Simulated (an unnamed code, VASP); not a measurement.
# K3Cl4O16 in two plane-wave programs, part 2 of 2

Wanted: the spread between two codes on one cell, functional and k mesh.  The structure shown is the end of the VASP relaxation below.

VASP 6.6.1 and the unnamed code.

So far: Set-up; VASP: relaxation, r2SCAN.

## 3. The unnamed code: single point, r2SCAN

Level of this step: the unnamed code beside VASP: Kohn-Sham DFT, plane waves, r2SCAN (unnamed code).

The unnamed code runs on its default PAW (the set named soft_2) files.

The same cell, functional, mesh and smearing now go to the unnamed code, which takes its cutoff from its data sets.

The input, input.yaml:

```yaml
crystal:
  lattice:
    - [7.44521721, 0.0, 0.0]
    - [0.0, 0.0, -7.44521721]
    - [0.0, 7.44521721, 0.0]
  atoms:
    - { symbol: K, position: [0.49988109, 4.052e-05, 0.99996327] }
    - { symbol: K, position: [0.49995271, 0.5000274, 0.5000536] }
    - { symbol: K, position: [0.99985342, 0.50007611, 0.99982898] }
    - { symbol: Cl, position: [0.49986226, 0.50001771, 0.00011561] }
    - { symbol: Cl, position: [0.9995553, 0.50133694, 0.49938094] }
    - { symbol: Cl, position: [0.99874387, 0.0003259, 0.9956313] }
    - { symbol: Cl, position: [0.49917991, 0.00046695, 0.50098848] }
    - { symbol: O, position: [0.39009882, 0.88598066, 0.61347189] }
    - { symbol: O, position: [0.88174688, 0.88841158, 0.10285333] }
    - { symbol: O, position: [0.88639413, 0.39096889, 0.61192277] }
    - { symbol: O, position: [0.387908, 0.3878793, 0.11203706] }
    - { symbol: O, position: [0.38772335, 0.61191151, 0.88802996] }
    - { symbol: O, position: [0.88647826, 0.60911274, 0.38408326] }
    - { symbol: O, position: [0.88948622, 0.11718976, 0.88596512] }
    - { symbol: O, position: [0.38871866, 0.11191333, 0.38687726] }
    - { symbol: O, position: [0.11013943, 0.61303469, 0.61302699] }
    - { symbol: O, position: [0.61168299, 0.6121381, 0.11217534] }
    - { symbol: O, position: [0.60651417, 0.11524492, 0.61499934] }
    - { symbol: O, position: [0.11290984, 0.10970993, 0.10829776] }
    - { symbol: O, position: [0.11056903, 0.88587006, 0.88607448] }
    - { symbol: O, position: [0.61149172, 0.88871634, 0.38893054] }
    - { symbol: O, position: [0.61203499, 0.38811439, 0.88815178] }
    - { symbol: O, position: [0.11513298, 0.39200047, 0.38811207] }
total_charge: -1
hamiltonian:
  xc: r2scan
  pseudopotentials: { kind: paw }
kpoints:
  mp_grid: { grid: [2, 2, 2] }
scf:
  occupations: { method: gaussian, width: 0.05 }
  n_extra_bands: 9
output:
  forces: true
  eigenvalues: true
  write_density: true
  write_potential: true
  elf: true
  volumetric_format: npy
```

On the command line:

```sh
$ dft run input.yaml --threads 8 --pin off --max-ram 18432MiB --backend cpu --events-out ev --progress --plain --runs-dir out
```

Numbers of over 12 decimals in the logs are rounded to 6 here.

The program printed:

```text
scf.n_extra_bands = 9 over 76 filled bands (N_el = 152.0): the run solves 85 bands
Engine: dft, aarch64-unknown-linux-gnu
Pseudopotentials: kind: paw
Pseudopotential: K, paw, valence charge 9, recommended cutoff 500 eV (meta_gga), K.paw
Pseudopotential: Cl, paw, valence charge 7, recommended cutoff 500 eV (meta_gga), Cl.paw
Pseudopotential: O, paw, valence charge 6, recommended cutoff 500 eV (meta_gga), O.paw
Functional definition: r2SCAN
  parameter k0 = 0.174
  parameter k1 = 0.065
  parameter a1 = 4.9479
  exchange = r2scan_x(k0 = k0, k1 = k1, a1 = a1)
  correlation = r2scan_c
Crystal: 23 atoms, lattice volume = 412.698 Å³
Basis set: ecut = 500 eV, 10443 PW (Γ), exchange–correlation on 240×240×240 points (64 copies of the dense FFT grid, shifted against one another)
Bands: 85, of which v1, the nominal top of the filled ones, is band 76 counted from 1 (75 counted from 0)
Symmetry: 1 space group operations
Space group: P1 (ITA 1), of the structure as read, at distance tolerance 7.4e-5 Å
k-points: 8
Non-local potential: K, projectors of the file, l = 0: 3, l = 1: 2, l = 2: 2
Non-local potential: Cl, projectors of the file, l = 0: 2, l = 1: 2, l = 2: 2
Non-local potential: O, projectors of the file, l = 0: 2, l = 1: 2, l = 2: 1
PAW form: soft (Blöchl's): semilocal exchange-correlation on the pseudo side does not see the compensation charge
PAW frozen core: K, regenerated for the run's functional (the file was generated under x = pbe(κ = 0.804, μ = 0.219515), c = pbe(β = 0.066725))
PAW frozen core: Cl, regenerated for the run's functional (the file was generated under x = pbe(κ = 0.804, μ = 0.219515), c = pbe(β = 0.066725))
PAW frozen core: O, regenerated for the run's functional (the file was generated under x = pbe(κ = 0.804, μ = 0.219515), c = pbe(β = 0.066725))
PAW one-centre angular grid: K, 302 points (default); XC on 160 Gauss nodes
PAW one-centre angular grid: Cl, 302 points (default); XC on 160 Gauss nodes
PAW one-centre angular grid: O, 302 points (default); XC on 160 Gauss nodes
Initial density: superposition of atomic densities (neutral atoms scaled as one to the charged cell's electrons: chi_scale 0, normalization atom), corrected by the library's trained network
Initial wavefunctions: pseudopotential atomic-orbital guess
Functional: x = r2scan, c = r2scan; τ floored in thin density (d = 2e-4 eV/Å³)
SCF iter   1: F=—  HF=-18026.867988 eV  |F-HF|=—  |Δ(HF+E_count)|=         —  Δρ=1.16e-2  dr2=6.84e-1  dr2_τ=2.49e0  ethr=1.77e-3  ⟨swp⟩=7.6  Hψ=3391  notcnv=0
preconditioner: auto → Resta (q_TF=auto, 2.310 Å⁻¹)  ε∞=2.8  [insulator: Δε(μ)=5.953 eV  Ē_g=15.813 eV  σ=0.050 eV  W_gap=1.00  n_scr=80 (ndim 8)  ℏωp=21.5 eV  f_vac=0.250  D(μ)=0.00/eV (n_scr^D=0)  ε∞_Penn≈2.8  vacuum switching on, ρ_ref=1.8e-2 e/Å³]
SCF iter   2: F=—  HF=-18027.012785 eV  |F-HF|=—  |Δ(HF+E_count)|=   1.45e-1  Δρ=5.21e-3  dr2=8.50e-2  dr2_τ=1.23e-2  ethr=4.50e-4  ⟨swp⟩=4.4  Hψ=1531  notcnv=0  defer=11
SCF iter   3: F=—  HF=-18026.980947 eV  |F-HF|=—  |Δ(HF+E_count)|=   3.18e-2  Δρ=1.22e-3  dr2=8.25e-3  dr2_τ=1.20e-3  ethr=5.59e-5  ⟨swp⟩=2.5  Hψ=1344  notcnv=0  defer=11
SCF iter   4: F=—  HF=-18026.979650 eV  |F-HF|=—  |Δ(HF+E_count)|=   1.30e-3  Δρ=5.91e-4  dr2=1.38e-3  dr2_τ=1.95e-4  ethr=5.43e-6  ⟨swp⟩=2.0  Hψ=1224  notcnv=0  defer=11
SCF iter   5: F=—  HF=-18026.979592 eV  |F-HF|=—  |Δ(HF+E_count)|=   5.80e-5  Δρ=1.23e-4  dr2=4.87e-5  dr2_τ=1.16e-5  ethr=9.06e-7  ⟨swp⟩=2.0  Hψ=1224  notcnv=0  defer=11
SCF iter   6: F=—  HF=-18026.979343 eV  |F-HF|=—  |Δ(HF+E_count)|=   2.49e-4  Δρ=4.56e-5  dr2=5.39e-6  dr2_τ=1.15e-6  ethr=3.21e-8  ⟨swp⟩=2.0  Hψ=1288  notcnv=0  defer=11
SCF iter   7: F=—  HF=-18026.979345 eV  |F-HF|=—  |Δ(HF+E_count)|=   1.50e-6  Δρ=1.87e-5  dr2=1.15e-6  dr2_τ=2.13e-7  ethr=3.54e-9  ⟨swp⟩=2.0  Hψ=1253  notcnv=0  defer=11
SCF iter   8: F=-18026.979345 eV  HF=-18026.979345 eV  |F-HF|=3.62e-8  |Δ(HF+E_count)|=   1.49e-7  Δρ=4.51e-6  dr2=6.02e-8  dr2_τ=1.13e-8  ethr=6.58e-11  ⟨swp⟩=16.2  Hψ=6242  notcnv=0
SCF 1 converged in 8 iterations: F = -18026.979345 eV  dr2 = 6.02e-8
  greatest PAW one-centre occupation: 0.989 electrons in one spin orbital (limit 2), on the K atom at site 0 (counted from 0), in its partial waves of l = 0
WARN: The input density's exchange-correlation potential varies sharply where the density is thin. Do not read a vacuum level from v_tot or v_xc, or from such a field of the output density. On a cell that repeats whose density bears no net charge and no dipole along the vacuum's axis use v_es (v_loc + v_h of the components); under efield.dipole_correction with no amplitude use v_es + v_field, which holds any external [...]
SCF converged after 8 iterations
Free energy (F): -18026.979345 eV
Harris-Foulkes:  -18026.979345 eV  (|F-HF|=3.62e-8)
Internal energy: -18026.979345 eV  (E = F + TS)
E sigma→0 (E₀):  -18026.979345 eV
Fermi energy:    3.452296 eV
--- Per-component energies (eV) ---
  E_band       = -1422.590049
  E_kinetic    = 4293.504269
  E_local      = -12849.267368  (includes V_loc(G=0)·N_el)
  E_nonlocal   = 918.866972
  E_hartree    = 4752.810870
  E_xc         = -1993.684673
  E_vxc        = -2807.712691  (∫ρ·V_xc dr)
  E_paw        = -7600.288412  (= ΣΔE_a)
  E_vpaw       = -666.273079  (= ΣTr[D̂ρ^β])
  E_aug_tail   = 0.015986  (compensation charges beyond the density's cutoff)
  E_vtau       = 182.646321  (kinetic-family band-sum trace: ∫τ·v_τ [+ j·A + Jᵃ·Aᵃ] dr)
  E_ewald      = -5547.291752
  E_core_change = -1.645237  (= ΣΔE_core)
  E_smearing   = -0.000000  (= −TS)
  E_closure    = -0.000000  (closes the sum)
  E_deformation_potential = -8.868053  (in the stress; not in F)
  Σ components = -18026.979345   (vs F -18026.979345, Δ=0.00e0)
--- Forces (eV/Å), atoms counted from 1 ---
  atom   1  K     -0.00269064     0.00047271     0.00003887
  atom   2  K     -0.00002642     0.00158583     0.00006216
  atom   3  K     -0.00503893    -0.00683714    -0.00344786
  atom   4  Cl     0.00554389    -0.01061720    -0.00076982
  atom   5  Cl     0.00474517    -0.01346473     0.00673770
  atom   6  Cl     0.01038922     0.02535348    -0.01012246
  atom   7  Cl     0.00824563    -0.00415420     0.01660978
  atom   8  O     -0.10948206     0.12146889     0.13357138
  atom   9  O     -0.14600414     0.12066499     0.12454602
  atom  10  O     -0.14041022     0.11156150     0.10938548
  atom  11  O     -0.13457734     0.13157909     0.13730322
  atom  12  O     -0.12765455    -0.12281185    -0.12175590
  atom  13  O     -0.11618948    -0.12645010    -0.10908148
  atom  14  O     -0.11678041    -0.11434512    -0.13349303
  atom  15  O     -0.11333177    -0.13377665    -0.12820415
  atom  16  O      0.12540140     0.11676424    -0.11367158
  atom  17  O      0.10919683     0.12970782    -0.12626332
  atom  18  O      0.10295215     0.11689244    -0.13105805
  atom  19  O      0.12942479     0.12435219    -0.11671058
  atom  20  O      0.13825819    -0.10624002     0.12100591
  atom  21  O      0.12333936    -0.12316260     0.11908720
  atom  22  O      0.12329065    -0.11569990     0.11220061
  atom  23  O      0.13148917    -0.12300779     0.11406453
  max |Σ_I F_I| component: 1.64e-4 eV/Å
--- Band table (eV; the first three rows and the last of 8) ---
  k-point 0: bands = [... 72 lower, 0.2483, 0.4862, 0.4892, 0.4908, 6.3618, 8.1459, 8.1474, 8.1493, ... 5 higher]
  k-point 1: bands = [... 72 lower, 0.2871, 0.3259, 0.3773, 0.3774, 7.1235, 7.4349, 8.1339, 8.3840, ... 5 higher]
  k-point 2: bands = [... 72 lower, 0.2869, 0.3268, 0.3769, 0.3777, 7.1231, 7.4351, 8.1339, 8.3827, ... 5 higher]
  k-point 7: bands = [... 72 lower, 0.4596, 0.4604, 0.4610, 0.5428, 7.6880, 7.9343, 7.9402, 7.9463, ... 5 higher]
```

Elapsed: 17 s, on 8 threads of Arm Neoverse N1, shared host; peak memory 2.6 GiB.

## 4. Comparison

Known differences besides the PAW data sets themselves: VASP keeps PBE cores, the unnamed code makes them for the functional; the data sets hold 152 valence electrons in the unnamed code (default PAW (the set named soft_2) files) and 146 in VASP; the cutoff is 500 eV in the unnamed code and 400 eV in VASP (PREC = Normal, projectors in real space). Total energies have different zeros and are not compared.

Both answers:

```csv
quantity,unnamed code,VASP,difference
gap on the k mesh (eV),5.819,5.832,-0.013
```

At this near-relaxed geometry the largest component of a force difference is 138 meV/Å.

## 5. What moves the difference

The difference is large enough to ask for its cause, so further runs change the set-up of one program at a time, as the table lists.

```csv
run,r.m.s. force difference (meV/Å)
as above,100
"cores kept as stored, as VASP does",94
The unnamed code's larger PAW set (cutoff 900 eV),85
norm-conserving potentials (cutoff 1290 eV),110
```

Wall times of the further runs, in the table's order: the unnamed code 13 s, the unnamed code 50 s and the unnamed code 85 s, on 8 threads of Arm Neoverse N1, shared host.

## 6. Outcome

* r.m.s. force difference (single point, r2SCAN): 100 meV/Å

**Reading.** The r.m.s. force difference is 100 meV/Å (single point, r2SCAN), beyond the 12 meV/Å picked in this series as the mark of a large difference. For single point, r2SCAN: no further run halves the r.m.s. force difference; only the unnamed code's side was varied, and the unnamed code's runs with other potentials lie closer to each other than to VASP, which for this quantity points to VASP's side; this was not tested here. How closely two codes agree says nothing of how well the functional describes the real material.

[Lines on the potential files, build, host, timing and source positions are cut from VASP's logs without a mark.]

[Logs are printed without paths, hosts, clocks, repeated set-up lines and the standing remarks that a program may print on its own settings, such as how far it seeks lower states.]

[Hosts, paths, dates, database ids (printed as entryN), source tags and the programs' standing remarks are cut or masked in the printed files.]
